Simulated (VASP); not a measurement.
# HfPRu (P-62m) in VASP: single point with PBEsol

Aim: the single point of HfPRu with PBEsol.

Program: VASP 6.6.1. These are calculated values, not measurements. Logs are shortened: lines on timing, memory, paths and dates and some standing lists are left out, and cuts for length are marked.

**1. The cell of the first run**

It takes space group P-62m (No. 189, hexagonal). The conventional cell has a = 6.369 Å, b = 6.369 Å, c = 3.752 Å, α = 90.00°, β = 90.00°, γ = 120.00°. Within 3.5 Å of Hf (site symmetry m2m) lie 5 P at 2.65 to 2.68 Å and 6 Ru at 2.86 to 2.97 Å and 4 Hf at 3.32 Å. Within 3.2 Å of P (site symmetry -6) lie 3 Ru at 2.45 Å and 6 Hf at 2.68 Å. Within 3.2 Å of P (site symmetry -62m) lie 6 Ru at 2.44 Å and 3 Hf at 2.65 Å. Within 3.2 Å of Ru (site symmetry m2m) lie 4 P at 2.44 to 2.45 Å and 2 Ru at 2.71 Å and 6 Hf at 2.86 to 2.97 Å.

**2. Single point, PBEsol**

File INCAR:

```
SYSTEM = HfPRu
PREC = Accurate
ENCUT = 520
EDIFF = 1E-7
ISMEAR = 0
SIGMA = 0.1
LREAL = .False.
LASPH = .True.
NELM = 60
ALGO = Normal
ISIF = 2
LWAVE = .False.
LCHARG = .False.
GGA = PS
NBANDS = 54
```

File KPOINTS:

```
Automatic mesh
0
Gamma
  6 6 10
  0 0 0
```

File POSCAR:

```
HfPRu
1.0
    6.3694896099      0.0000000000      0.0000000000
   -3.1847448049      5.5161398113      0.0000000000
    0.0000000000      0.0000000000      3.7518183883
Hf P Ru
3 3 3
Direct
    0.0000000000      0.5838558713      0.5000000000
    0.4161441287      0.4161441287      0.5000000000
    0.5838558713      0.0000000000      0.5000000000
    0.6666666667      0.3333333333      0.0000000000
    0.3333333333      0.6666666667      0.0000000000
    0.0000000000      0.0000000000      0.5000000000
    0.2455864443      0.0000000000      0.0000000000
    0.7544135557      0.7544135557      0.0000000000
    0.0000000000      0.2455864443      0.0000000000
```

Potentials or basis: VASP PAW PBE potentials, release 64 (Hf_pv, P, Ru_pv).

The run is started by

```sh
cat potpaw_PBE.64/Hf_pv/POTCAR potpaw_PBE.64/P/POTCAR potpaw_PBE.64/Ru_pv/POTCAR > POTCAR
mpirun -np 1 vasp_std > vasp.out
```

OUTCAR:

```text
SYSTEM = HfPRu
   PREC = Accurate
   ENCUT = 520
   EDIFF = 1E-7
   ISMEAR = 0
   LREAL = .False.
   LASPH = .True.
   NELM = 60
   ISIF = 2
   GGA = PS

 ion  position               nearest neighbor table
   1  0.000  0.584  0.500-   6 2.65   5 2.68   5 2.68   4 2.68   4 2.68   9 2.86   9 2.86   8 2.97
                             8 2.97   7 2.97   7 2.97   2 3.32   3 3.32   2 3.32   3 3.32
   2  0.416  0.416  0.500-   6 2.65   5 2.68   5 2.68   4 2.68   4 2.68   8 2.86   8 2.86   7 2.97
                             7 2.97   9 2.97   9 2.97   3 3.32   3 3.32   1 3.32   1 3.32
   3  0.584  0.000  0.500-   6 2.65   4 2.68   4 2.68   5 2.68   5 2.68   7 2.86   7 2.86   8 2.97
                             8 2.97   9 2.97   9 2.97   2 3.32   2 3.32   1 3.32   1 3.32
   4  0.667  0.333  0.000-   9 2.45   7 2.45   8 2.45   3 2.68   3 2.68   1 2.68   1 2.68   2 2.68
                             2 2.68
   5  0.333  0.667  0.000-   7 2.45   9 2.45   8 2.45   1 2.68   1 2.68   3 2.68   3 2.68   2 2.68
                             2 2.68
   6  0.000  0.000  0.500-   9 2.44   9 2.44   7 2.44   7 2.44   8 2.44   8 2.44   1 2.65   3 2.65
                             2 2.65
   7  0.246  0.000  0.000-   6 2.44   6 2.44   5 2.45   4 2.45   9 2.71   8 2.71   3 2.86   3 2.86
                             2 2.97   2 2.97   1 2.97   1 2.97
   8  0.754  0.754  0.000-   6 2.44   6 2.44   4 2.45   5 2.45   9 2.71   7 2.71   2 2.86   2 2.86
                             3 2.97   3 2.97   1 2.97   1 2.97
   9  0.000  0.246  0.000-   6 2.44   6 2.44   4 2.45   5 2.45   7 2.71   8 2.71   1 2.86   1 2.86
                             2 2.97   2 2.97   3 2.97   3 2.97

  LATTYP: Found a hexagonal cell.
 ALAT       =     6.3694896099
 C/A-ratio  =     0.5890296740

  Lattice vectors:

 A1 = (   6.3694896099,   0.0000000000,   0.0000000000)
 A2 = (  -3.1847448049,   5.5161398113,   0.0000000000)
 A3 = (   0.0000000000,   0.0000000000,   3.7518183883)

Analysis of symmetry for initial positions (statically):
=====================================================================
 Subroutine PRICEL returns:
 Original cell was already a primitive cell.

 Routine SETGRP: Setting up the symmetry group for a
 hexagonal supercell.

 Subroutine GETGRP returns: Found 12 space group operations
 (whereof 12 operations were pure point group operations)
 out of a pool of 24 trial point group operations.

The static configuration has the point symmetry D_3h.

Analysis of symmetry for dynamics (positions and initial velocities):
=====================================================================
 Subroutine PRICEL returns:
 Original cell was already a primitive cell.

 Routine SETGRP: Setting up the symmetry group for a
 hexagonal supercell.

 Subroutine GETGRP returns: Found 12 space group operations
 (whereof 12 operations were pure point group operations)
 out of a pool of 24 trial point group operations.

The dynamic configuration has the point symmetry D_3h.

 Subroutine INISYM returns: Found 12 space group operations
 (whereof 12 operations are pure point group operations),
 and found     1 'primitive' translations

----------------------------------------------------------------------------------------

                                     Primitive cell

  volume of cell :     131.8201

  direct lattice vectors                    reciprocal lattice vectors
     6.369489610  0.000000000  0.000000000     0.156998451  0.090643098  0.000000000
    -3.184744805  5.516139811  0.000000000     0.000000000  0.181286195  0.000000000
     0.000000000  0.000000000  3.751818388     0.000000000  0.000000000  0.266537422

  length of vectors
     6.369489610  6.369489610  3.751818388     0.181286195  0.181286195  0.266537422

  position of ions in fractional coordinates (direct lattice)
     0.000000000  0.583855871  0.500000000
     0.416144129  0.416144129  0.500000000
     0.583855871  0.000000000  0.500000000
     0.666666667  0.333333333  0.000000000
     0.333333333  0.666666667  0.000000000
     0.000000000  0.000000000  0.500000000
     0.245586444  0.000000000  0.000000000
     0.754413556  0.754413556  0.000000000
     0.000000000  0.245586444  0.000000000

  ion indices of the primitive-cell ions
   primitive index   ion index
                 1           1
                 2           2
                 3           3
                 4           4
                 5           5
                 6           6
                 7           7
                 8           8
                 9           9

----------------------------------------------------------------------------------------

 KPOINTS: Automatic mesh

Automatic generation of k-mesh.
 Grid dimensions read from file:
 generate k-points for:    6    6   10

 Generating k-lattice:

  Cartesian coordinates                     Fractional coordinates (reciprocal lattice)
     0.026166408  0.015107183  0.000000000     0.166666667  0.000000000  0.000000000
     0.000000000  0.030214366  0.000000000     0.000000000  0.166666667  0.000000000
     0.000000000  0.000000000  0.026653742     0.000000000  0.000000000  0.100000000

  Length of vectors
     0.030214366  0.030214366  0.026653742

  Shift w.r.t. Gamma in fractional coordinates (k-lattice)
     0.000000000  0.000000000  0.000000000

 Subroutine IBZKPT returns following result:
 ===========================================

 Found     42 irreducible k-points:

 Following reciprocal coordinates:
            Coordinates               Weight
  0.000000  0.000000  0.000000      1.000000
  0.166667 -0.000000  0.000000      6.000000
  0.333333 -0.000000  0.000000      6.000000
  0.500000  0.000000  0.000000      3.000000
  0.166667  0.166667  0.000000      6.000000
  0.333333  0.166667  0.000000     12.000000
[... 16 lines left out ...]
  0.166667 -0.000000  0.300000     12.000000
  0.333333 -0.000000  0.300000     12.000000
 [... further k-points ...]
   k-points           NKPTS =     42   k-points in BZ     NKDIM =     42   number of bands    NBANDS=     54
   number of dos      NEDOS =    301   number of ions     NIONS =      9
   total plane-waves  NPLWV =  64512
   dimension x,y,z NGX =    48 NGY =   48 NGZ =   28
   dimension x,y,z NGXF=    96 NGYF=   96 NGZF=   56
   ions per type =               3   3   3
   NGX,Y,Z   is equivalent  to a cutoff of  12.53, 12.53, 12.41 a.u.
   NGXF,Y,Z  is equivalent  to a cutoff of  25.06, 25.06, 24.81 a.u.
 SYSTEM =  HfPRu
   PREC   = accura    normal or accurate (medium, high low for compatibility)
   ISTART =      0    job   : 0-new  1-cont  2-samecut
   ICHARG =      2    charge: 1-file 2-atom 10-const
   ISPIN  =      1    spin polarized calculation?
   LNONCOLLINEAR =      F non collinear calculations
   LSORBIT =      F    spin-orbit coupling
   LASPH  =      T    aspherical Exc in radial PAW
   ENCUT  =  520.0 eV  38.22 Ry    6.18 a.u.  11.84 11.84  6.98*2*pi/ulx,y,z
   NELM   =     60;   NELMIN=  2; NELMDL= -5     # of ELM steps
   EDIFF  = 0.1E-06   stopping-criterion for ELM
   LREAL  =      F    real-space projection
   EDIFFG = 0.1E-05   stopping-criterion for IOM
   NSW    =      0    number of steps for IOM
   IBRION =     -1    ionic relax: 0-MD 1-quasi-New 2-CG
   NFREE  =      0    steps in history (QN), initial steepest desc. (CG)
   ISIF   =      2    stress and relaxation
   ISYM   =      2    0-nonsym 1-usesym 2-fastsym
   POTIM  = 0.5000    time-step for ionic-motion
   TEBEG  =    0.0;   TEEND  =   0.0 temperature during run
   PSTRESS=    0.0 pullay stress
   NELECT =      87.0000    total number of electrons
   NUPDOWN=      -1.0000    fix difference up-down
   EMIN   =  10.00;   EMAX   =-10.00  energy-range for DOS
   EFERMI =   0.00;   METHOD = LEGACY
   ISMEAR =     0;   SIGMA  =   0.10  broadening in eV -4-tet -1-fermi 0-gaus
   EFERMI_NEDOS =   21; number of points for ismear=-14 and -15
   IALGO  =     38    algorithm
   IMIX   =      4    mixing-type and parameters
     AMIX     =   0.40;   BMIX     =  1.00
     AMIX_MAG =   1.60;   BMIX_MAG =  1.00
  volume/ion in A,a.u.               =      14.65        98.84
  Fermi-wavevector in a.u.,A,eV,Ry     =   1.425347  2.693516 27.641797  2.031615
  Thomas-Fermi vector in A             =   2.545741
   LORBIT       =      0    0 simple, 1 ext, 2 COOP (PROOUT), +10 PAW based schemes
   GGA     = PS    functional components
   LHFCALC =     F    Hartree Fock is set to
   AEXX    =    0.0000 exact exchange contribution
   IVDW    =     0    specifies the selected vdW correction
   LEPSILON=     F    determine dielectric tensor
   LRPA    =     F    only Hartree local field effects (RPA)
 non-spin polarized calculation
 Gauss-broadening in eV      SIGMA  =   0.10
  energy-cutoff  :      520.00
  volume of cell :      131.82
 maximum number of plane-waves:      3590
 NGX is ok and might be reduce to    48
   NGX = 23   NGY = 23   NGZ = 13

 number of electron      87.0000005 magnetization

 Free energy of the ion-electron system (eV)
  ---------------------------------------------------
  ext. energy  EPLUGINS =         0.00000000
  ---------------------------------------------------
  free energy    TOTEN  =       -89.67788694 eV

  energy without entropy =      -89.64360294  energy(sigma->0) =      -89.66074494

 E-fermi :  10.0701     XC(G=0): -12.9025

 val. band max:       10.0588784179   @ k =   0.0000   0.0000   0.1000
 cond. band min:      10.0743195994   @ k =   0.5000   0.0000   0.0000
 fundamental gap:      0.0154411815
 Fermi energy:        10.0700930192

 k-point     1 :       0.0000    0.0000    0.0000
  band No.  band energies     occupation
      1     -33.0237      2.00000
      2     -32.7801      2.00000
      3     -32.7801      2.00000
      4     -32.6008      2.00000
      5     -32.6008      2.00000
      6     -32.5526      2.00000
[... 46 lines left out ...]
     53      13.2263      0.00000
     54      13.5722      0.00000

 k-point     2 :       0.1667   -0.0000    0.0000
  band No.  band energies     occupation
      1     -33.0231      2.00000
      2     -32.7806      2.00000
      3     -32.7802      2.00000
      4     -32.6013      2.00000
      5     -32.6010      2.00000
      6     -32.5518      2.00000
[... 1246 lines left out ...]
 k-point    24 :       0.3333   -0.0000    0.3000
  band No.  band energies     occupation
      1     -33.0201      2.00000
      2     -32.7815      2.00000
      3     -32.7789      2.00000
      4     -32.6028      2.00000
      5     -32.6005      2.00000
      6     -32.5490      2.00000
[... 46 lines left out ...]
     53      13.4174      0.00000
     54      14.0235      0.00000

 [... further k-points ...]
[... 5 lines left out ...]
  --------------------------------------------------------------------------------------
  -------------------------------------------------------------------------------------
  Total       -0.3877649     -0.3877649     -0.4963465     -0.0000000     -0.0000000      0.0000000
  in kB       -4.7129994     -4.7129994     -6.0327296     -0.0000000     -0.0000000      0.0000000
  external PRESSURE =      -5.1529095 kB  Pullay stress =       0.0000000 kB

 VOLUME and BASIS-vectors are now :
 -----------------------------------------------------------------------------
  energy-cutoff  :      520.00
  volume of cell :      131.82
      direct lattice vectors                 reciprocal lattice vectors
     6.369489610  0.000000000  0.000000000     0.156998451  0.090643098  0.000000000
    -3.184744805  5.516139811  0.000000000     0.000000000  0.181286195  0.000000000
     0.000000000  0.000000000  3.751818388     0.000000000  0.000000000  0.266537422

 POSITION                                       TOTAL-FORCE (eV/Angst)
 -----------------------------------------------------------------------------------
     -1.85943      3.22063      1.87591         0.002646     -0.004584      0.000000
      1.32531      2.29551      1.87591         0.002646      0.004584      0.000000
      3.71886      0.00000      1.87591        -0.005293      0.000000     -0.000000
      3.18474      1.83871      0.00000         0.000000      0.000000      0.000000
     -0.00000      3.67743      0.00000         0.000000      0.000000      0.000000
      0.00000      0.00000      1.87591         0.000000      0.000000      0.000000
      1.56426      0.00000      0.00000         0.035883      0.000000      0.000000
      2.40261      4.16145      0.00000        -0.017942     -0.031076      0.000000
     -0.78213      1.35469      0.00000        -0.017942      0.031076      0.000000
 -----------------------------------------------------------------------------------
    total drift:                                0.000000      0.000000     -0.000000

  FREE ENERGIE OF THE ION-ELECTRON SYSTEM (eV)
  ---------------------------------------------------
  free  energy   TOTEN  =       -89.6778869356 eV

  energy  without entropy=      -89.6436029448  energy(sigma->0) =      -89.66074494
```

It took 7.6 min on 1 thread of Intel Xeon 8259CL, shared host; peak memory 0.4 GiB.

What came out:

```
Free energy            : -89.6779 eV
Pressure               : -0.5 GPa
Largest force          : 0.036 eV/Å
Band gap on the k mesh : zero (an odd number of electrons rules out a gap without spin polarisation)
```

Forces in eV/Å, atoms in the order of the input:
```
Hf   0.003 -0.005  0.000
Hf   0.003  0.005  0.000
Hf  -0.005  0.000  0.000
P    0.000  0.000  0.000
P    0.000  0.000  0.000
P    0.000  0.000  0.000
Ru   0.036  0.000  0.000
Ru  -0.018 -0.031  0.000
Ru  -0.018  0.031  0.000
```

Levels at points of the mesh, in eV from the Fermi level:
```
           k point  band 42  band 43  band 44  band 45  band 46  band 47
(0.00, 0.00, 0.00)    -0.06    -0.06     0.02     0.41     0.91     0.99
(0.50, 0.00, 0.00)    -0.54    -0.54    -0.15     0.00     1.06     1.14
(0.00, 0.00, 0.50)    -1.22    -0.80    -0.80     0.58     1.40     1.40
(0.50, 0.00, 0.50)    -1.51    -1.13    -1.05     0.56     1.19     2.22
```

Caveat: the PAW data sets were made with another functional, which shifts forces and pressure a little; spin-orbit coupling is left out, which moves the levels of the heavy elements.
